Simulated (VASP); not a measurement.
A run of VASP 6.6.1:

File INCAR:

```
SYSTEM = NbVRe
ALGO = Normal
EDIFF = 1E-7
ENCUT = 520
GGA = PE
ISIF = 2
ISMEAR = -1
ISPIN = 2
LASPH = .True.
LCHARG = .False.
LMAXMIX = 4
LORBIT = 11
LREAL = .False.
LWAVE = .False.
MAGMOM = 1 0 2
NBANDS = 28
NELM = 100
PREC = Accurate
SIGMA = 0.05
```

Contents of KPOINTS:

```
k-points
0
Gamma
  10 10 10
  0 0 0
```

Contents of POSCAR:

```
NbVRe
1.0
    0.0000000000      2.2676350000      6.5764190000
    1.5665420000      0.0000000000      6.5764190000
    1.5665420000      2.2676350000      0.0000000000
Re Nb V
1 1 1
Direct
    0.3262490000      0.3262490000      0.6737510000
    0.0010490000      0.0010490000      0.9989510000
    0.6727020000      0.6727020000      0.3272980000
```

Potentials or basis: VASP PAW PBE potentials, release 64 (Re, Nb_sv, V_sv).

Command:

```console
$ cat potpaw_PBE.64/Re/POTCAR potpaw_PBE.64/Nb_sv/POTCAR potpaw_PBE.64/V_sv/POTCAR > POTCAR
$ mpirun -np 1 vasp_std > vasp.out
```

Hardware: 1 thread of Intel(R) Xeon(R) Platinum 8488C (Sapphire Rapids), on a shared host.

Q: How long does it take, and how much memory?

A: Wall time 22 min on 1 thread of Intel(R) Xeon(R) Platinum 8488C (Sapphire Rapids) (shared host), peak memory 0.55 GiB. Counts: scf iterations 19, k points 171.
